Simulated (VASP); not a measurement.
# LaAgSb2 (P4/nmm) in VASP: single point with PBEsol

Aim: the single point of LaAgSb2 with PBEsol.

Everything below comes from runs of VASP 6.6.1. Logs are shortened: lines on timing, memory, paths and dates and some standing lists are left out, and cuts for length are marked.

## Step 1: The cell of the first run

Symmetry: P4/nmm, No. 129, tetragonal system. Conventional cell: a = 4.391 Å, b = 4.391 Å, c = 10.848 Å, α = 90.00°, β = 90.00°, γ = 90.00°. La (site symmetry 4mm) has 8 Sb at 3.26 to 3.41 Å and 4 Ag at 3.57 Å and 4 La at 4.39 Å within 4.4 Å. Within 3.8 Å of Ag (site symmetry -4m2) lie 4 Sb at 2.86 Å and 4 Ag at 3.11 Å and 4 La at 3.57 Å. Sb (site symmetry 4mm) has 4 Ag at 2.86 Å and 4 La at 3.26 Å within 3.8 Å. Sb (site symmetry -4m2) has 12 Sb at 3.11 to 4.39 Å and 4 La at 3.41 Å within 4.4 Å.

## Step 2: Single point, PBEsol

File INCAR:

```
SYSTEM = LaAgSb2
PREC = Accurate
ENCUT = 500
EDIFF = 1E-6
ISMEAR = 0
SIGMA = 0.1
LREAL = .FALSE.
LASPH = .TRUE.
NELM = 200
ALGO = Normal
ISIF = 2
LWAVE = .FALSE.
LCHARG = .TRUE.
GGA = PS
LELF = .TRUE.
LVHAR = .TRUE.
NBANDS = 42
GGA_COMPAT = .FALSE.
LMAXMIX = 6
```

File KPOINTS:

```
regular mesh
0
G
  8 8 4
  0 0 0
```

File POSCAR:

```
LaAgSb2
1.0
    4.3915000000      0.0000000000      0.0000000000
    0.0000000000      4.3915000000      0.0000000000
    0.0000000000      0.0000000000     10.8485000000
La Ag Sb
2 2 4
Direct
    0.5000000000      0.0000000000      0.7409366113
    0.0000000000      0.5000000000      0.2590633887
    0.0000000000      0.0000000000      0.0000000000
    0.5000000000      0.5000000000      0.0000000000
    0.5000000000      0.0000000000      0.1684465095
    0.0000000000      0.5000000000      0.8315534905
    0.0000000000      0.0000000000      0.5000000000
    0.5000000000      0.5000000000      0.5000000000
```

Potentials or basis: VASP PAW PBE potentials, release 64 (La, Ag, Sb).

Command:

```console
> cat potpaw_PBE.64/La/POTCAR potpaw_PBE.64/Ag/POTCAR potpaw_PBE.64/Sb/POTCAR > POTCAR
> mpirun -np 1 vasp_std > vasp.out
```

OUTCAR:

```text
SYSTEM = LaAgSb2
   PREC = Accurate
   ENCUT = 500
   EDIFF = 1E-6
   ISMEAR = 0
   LREAL = .FALSE.
   LASPH = .TRUE.
   NELM = 200
   ISIF = 2
   GGA = PS

 ion  position               nearest neighbor table
   1  0.500  0.000  0.741-   6 3.26   6 3.26   6 3.26   6 3.26   8 3.41   8 3.41   7 3.41   7 3.41
                             3 3.57   4 3.57   4 3.57   3 3.57
   2  0.000  0.500  0.259-   5 3.26   5 3.26   5 3.26   5 3.26   7 3.41   8 3.41   8 3.41   7 3.41
                             4 3.57   3 3.57   4 3.57   3 3.57
   3  0.000  0.000  0.000-   5 2.86   6 2.86   6 2.86   5 2.86   4 3.11   4 3.11   4 3.11   4 3.11
                             1 3.57   2 3.57   2 3.57   1 3.57
   4  0.500  0.500  0.000-   5 2.86   6 2.86   5 2.86   6 2.86   3 3.11   3 3.11   3 3.11   3 3.11
                             2 3.57   1 3.57   2 3.57   1 3.57
   5  0.500  0.000  0.168-   3 2.86   4 2.86   4 2.86   3 2.86   2 3.26   2 3.26   2 3.26   2 3.26

   6  0.000  0.500  0.832-   3 2.86   4 2.86   3 2.86   4 2.86   1 3.26   1 3.26   1 3.26   1 3.26

   7  0.000  0.000  0.500-   8 3.11   8 3.11   8 3.11   8 3.11   2 3.41   1 3.41   1 3.41   2 3.41

   8  0.500  0.500  0.500-   7 3.11   7 3.11   7 3.11   7 3.11   2 3.41   2 3.41   1 3.41   1 3.41

  LATTYP: Found a simple tetragonal cell.
 ALAT       =     4.3915000000
 C/A-ratio  =     2.4703404304

  Lattice vectors:

 A1 = (   4.3915000000,   0.0000000000,   0.0000000000)
 A2 = (   0.0000000000,   4.3915000000,   0.0000000000)
 A3 = (   0.0000000000,   0.0000000000,  10.8485000000)

Analysis of symmetry for initial positions (statically):
=====================================================================
 Subroutine PRICEL returns:
 Original cell was already a primitive cell.

 Routine SETGRP: Setting up the symmetry group for a
 simple tetragonal supercell.

 Subroutine GETGRP returns: Found 16 space group operations
 (whereof  8 operations were pure point group operations)
 out of a pool of 16 trial point group operations.

The static configuration has the point symmetry D_2d.
 The point group associated with its full space group is D_4h.

Analysis of symmetry for dynamics (positions and initial velocities):
=====================================================================
 Subroutine PRICEL returns:
 Original cell was already a primitive cell.

 Routine SETGRP: Setting up the symmetry group for a
 simple tetragonal supercell.

 Subroutine GETGRP returns: Found 16 space group operations
 (whereof  8 operations were pure point group operations)
 out of a pool of 16 trial point group operations.

[... 119 lines left out ...]
   ISIF   =      2    stress and relaxation
   ISYM   =      2    0-nonsym 1-usesym 2-fastsym
   POTIM  = 0.5000    time-step for ionic-motion
   TEBEG  =    0.0;   TEEND  =   0.0 temperature during run
   PSTRESS=    0.0 pullay stress
   NELECT =      64.0000    total number of electrons
   NUPDOWN=      -1.0000    fix difference up-down
   EMIN   =  10.00;   EMAX   =-10.00  energy-range for DOS
   EFERMI =   0.00;   METHOD = LEGACY
   ISMEAR =     0;   SIGMA  =   0.10  broadening in eV -4-tet -1-fermi 0-gaus
   EFERMI_NEDOS =   21; number of points for ismear=-14 and -15
   IALGO  =     38    algorithm
   IMIX   =      4    mixing-type and parameters
     AMIX     =   0.40;   BMIX     =  1.00
     AMIX_MAG =   1.60;   BMIX_MAG =  1.00
  volume/ion in A,a.u.               =      26.15       176.48
  Fermi-wavevector in a.u.,A,eV,Ry     =   1.103070  2.084500 16.555066  1.216763
  Thomas-Fermi vector in A             =   2.239522
   LORBIT       =      0    0 simple, 1 ext, 2 COOP (PROOUT), +10 PAW based schemes
   GGA     = PS    functional components
   LHFCALC =     F    Hartree Fock is set to
   AEXX    =    0.0000 exact exchange contribution
   IVDW    =     0    specifies the selected vdW correction
   LEPSILON=     F    determine dielectric tensor
   LRPA    =     F    only Hartree local field effects (RPA)
 non-spin polarized calculation
 Gauss-broadening in eV      SIGMA  =   0.10
  energy-cutoff  :      500.00
  volume of cell :      209.22
 maximum number of plane-waves:      5352
   NGX = 17   NGY = 17   NGZ = 39

 number of electron      64.0000010 magnetization

 Free energy of the ion-electron system (eV)
  ---------------------------------------------------
  ext. energy  EPLUGINS =         0.00000000
  ---------------------------------------------------
  free energy    TOTEN  =       -41.73192767 eV

  energy without entropy =      -41.72377612  energy(sigma->0) =      -41.72785189

 E-fermi :   8.1306     XC(G=0): -10.5136

 val. band max:        8.0696688506   @ k =   0.2500   0.1250   0.5000
 cond. band min:       8.1759662011   @ k =   0.2500   0.1250   0.2500
 fundamental gap:      0.1062973504
 Fermi energy:         8.1306490776

 k-point     1 :       0.0000    0.0000    0.0000
  band No.  band energies     occupation
      1     -24.3799      2.00000
      2     -24.3791      2.00000
      3      -8.3067      2.00000
      4      -8.2157      2.00000
      5      -8.0636      2.00000
      6      -8.0636      2.00000
[... 1069 lines left out ...]
     41      10.3813      0.00000
     42      10.3896      0.00000

 [... further k-points ...]

------------------------ aborting loop because EDIFF is reached ----------------------------------------

  FORCE on cell =-STRESS in cart. coord.  units (eV):
  Direction    XX          YY          ZZ          XY          YZ          ZX
  --------------------------------------------------------------------------------------
  -------------------------------------------------------------------------------------
  Total       -1.8473086     -1.8473086     -2.2289453      0.0000000      0.0000000      0.0000000
  in kB      -14.1466812    -14.1466812    -17.0692533      0.0000000      0.0000000      0.0000000
  external PRESSURE =     -15.1208719 kB  Pullay stress =       0.0000000 kB

 VOLUME and BASIS-vectors are now :
 -----------------------------------------------------------------------------
  energy-cutoff  :      500.00
  volume of cell :      209.22
      direct lattice vectors                 reciprocal lattice vectors
     4.391500000  0.000000000  0.000000000     0.227712627  0.000000000  0.000000000
     0.000000000  4.391500000  0.000000000     0.000000000  0.227712627  0.000000000
     0.000000000  0.000000000 10.848500000     0.000000000  0.000000000  0.092178642

 POSITION                                       TOTAL-FORCE (eV/Angst)
 -----------------------------------------------------------------------------------
      2.19575      0.00000      8.03805        -0.000000     -0.000000     -0.006761
      0.00000      2.19575      2.81045         0.000000      0.000000      0.006761
      0.00000      0.00000      0.00000         0.000000      0.000000      0.000000
      2.19575      2.19575      0.00000         0.000000     -0.000000      0.000000
      2.19575      0.00000      1.82739         0.000000      0.000000      0.000558
      0.00000      2.19575      9.02111         0.000000     -0.000000     -0.000558
      0.00000      0.00000      5.42425         0.000000     -0.000000      0.000000
      2.19575      2.19575      5.42425        -0.000000      0.000000      0.000000
 -----------------------------------------------------------------------------------
    total drift:                                0.000000     -0.000000     -0.000000

  FREE ENERGIE OF THE ION-ELECTRON SYSTEM (eV)
  ---------------------------------------------------
  free  energy   TOTEN  =       -41.7319276669 eV

  energy  without entropy=      -41.7237761161  energy(sigma->0) =      -41.72785189
```

Run time: 7.3 min. Hardware: 1 thread of Intel Xeon 8481C, shared host; peak memory 0.53 GiB.

What came out:

```
Free energy            : -41.7319 eV
Pressure               : -1.5 GPa
Largest force          : 0.007 eV/Å
Band gap on the k mesh : zero (bands 32 and 33 overlap by 0.78 eV)
```

Forces in eV/Å, atoms in the order of the input:
```
La   0.000  0.000 -0.007
La   0.000  0.000  0.007
Ag   0.000  0.000  0.000
Ag   0.000  0.000  0.000
Sb   0.000  0.000  0.001
Sb   0.000  0.000 -0.001
Sb   0.000  0.000  0.000
Sb   0.000  0.000  0.000
```

Stress tensor (GPa, compression positive):
```
-1.41  0.00  0.00
 0.00 -1.41  0.00
 0.00  0.00 -1.71
```

Caveat: the PAW data sets were made with another functional, which shifts forces and pressure a little; spin-orbit coupling is left out, which moves the levels of the heavy elements.

The gap in the log of VASP goes by the Fermi energy; the results here count the filled bands.